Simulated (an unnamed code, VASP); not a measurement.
# Ag3Au: VASP beside the unnamed code

INCAR

```
SYSTEM = Ag3Au
  PREC = Accurate
  ENCUT = 520
  EDIFF = 1E-6
  ISMEAR = 0
  SIGMA = 0.1
  LREAL = .False.
  LASPH = .True.
  NELM = 100
  ALGO = Normal
  ISIF = 2
  LWAVE = .False.
  LCHARG = .False.
  GGA = PE
  NBANDS = 30
```

Contents of KPOINTS:

```
Automatic mesh
0
Gamma
  4 4 4
  0 0 0
```

The input POSCAR:

```
Ag3Au
1.0
    4.1110932000      0.0000000000      0.0000000000
    0.0000000000      4.1110932000      0.0000000000
    0.0000000000      0.0000000000      4.1110932000
Ag Au
3 1
Direct
    0.5000000000      0.0000000000      0.5000000000
    0.0000000000      0.5000000000      0.5000000000
    0.5000000000      0.5000000000      0.0000000000
    0.0000000000      0.0000000000      0.0000000000
```

Input for the unnamed code:

```yaml
crystal:
  lattice:
    - [4.1110932, 0.0, 0.0]
    - [0.0, 4.1110932, 0.0]
    - [0.0, 0.0, 4.1110932]
  atoms:
    - { symbol: Ag, position: [0.5, 0.0, 0.5] }
    - { symbol: Ag, position: [0.0, 0.5, 0.5] }
    - { symbol: Ag, position: [0.5, 0.5, 0.0] }
    - { symbol: Au, position: [0.0, 0.0, 0.0] }
basis:
  ecutwfc: 420
kpoints:
  mp_grid: { grid: [4, 4, 4] }
hamiltonian:
  xc: pbe
scf:
  occupations: { method: gaussian, width: 0.1 }
output:
  forces: true
  stress: true
  eigenvalues: true
```

The cell comes from a database or a generator and needn't be the stable form of this composition.

Alike in both runs: task single point; functional PBE; k mesh 4 × 4 × 4; occupations gaussian, width 0.1 eV; no spin polarisation.

|  | VASP | unnamed code |
| --- | --- | --- |
| version | VASP 6.6.1 | unnamed code |
| potentials or method | VASP PAW PBE potentials, release 64 (Ag, Au) | scalar-relativistic, plane waves, PAW |
| plane-wave cutoff (eV) | 520 | 420 |
| valence electrons in the cell | 44 | 76 |

|  | VASP | unnamed code | unnamed code less VASP |
| --- | --- | --- | --- |
| gap on the k mesh at the Fermi level (eV) | none | none | - |
| pressure (GPa) | 2.2 | 2.3 | +0.19 |

A gap of «none» marks a metal or a gap that the smearing closes. The two sets of potentials don't hold the same shells in valence.

Caveats: the k mesh is coarse (spacing up to 0.38 Å⁻¹), so the values aren't converged. The runs have no spin-orbit coupling, so splittings on Au are missing.

Cost of the runs:

- unnamed code: 0.91 s of wall time on 2 threads of an Arm Neoverse V2, started by `dft run input.yaml --threads 2 --pin off --max-ram 5120MiB --backend cpu --events-out ev --progress --plain --runs-dir out`.

Each time is that of a single run on a shared host, so it is rough. A run may also have computed things that aren't shown. The unnamed code was a development build. These times show the scale of the cost.
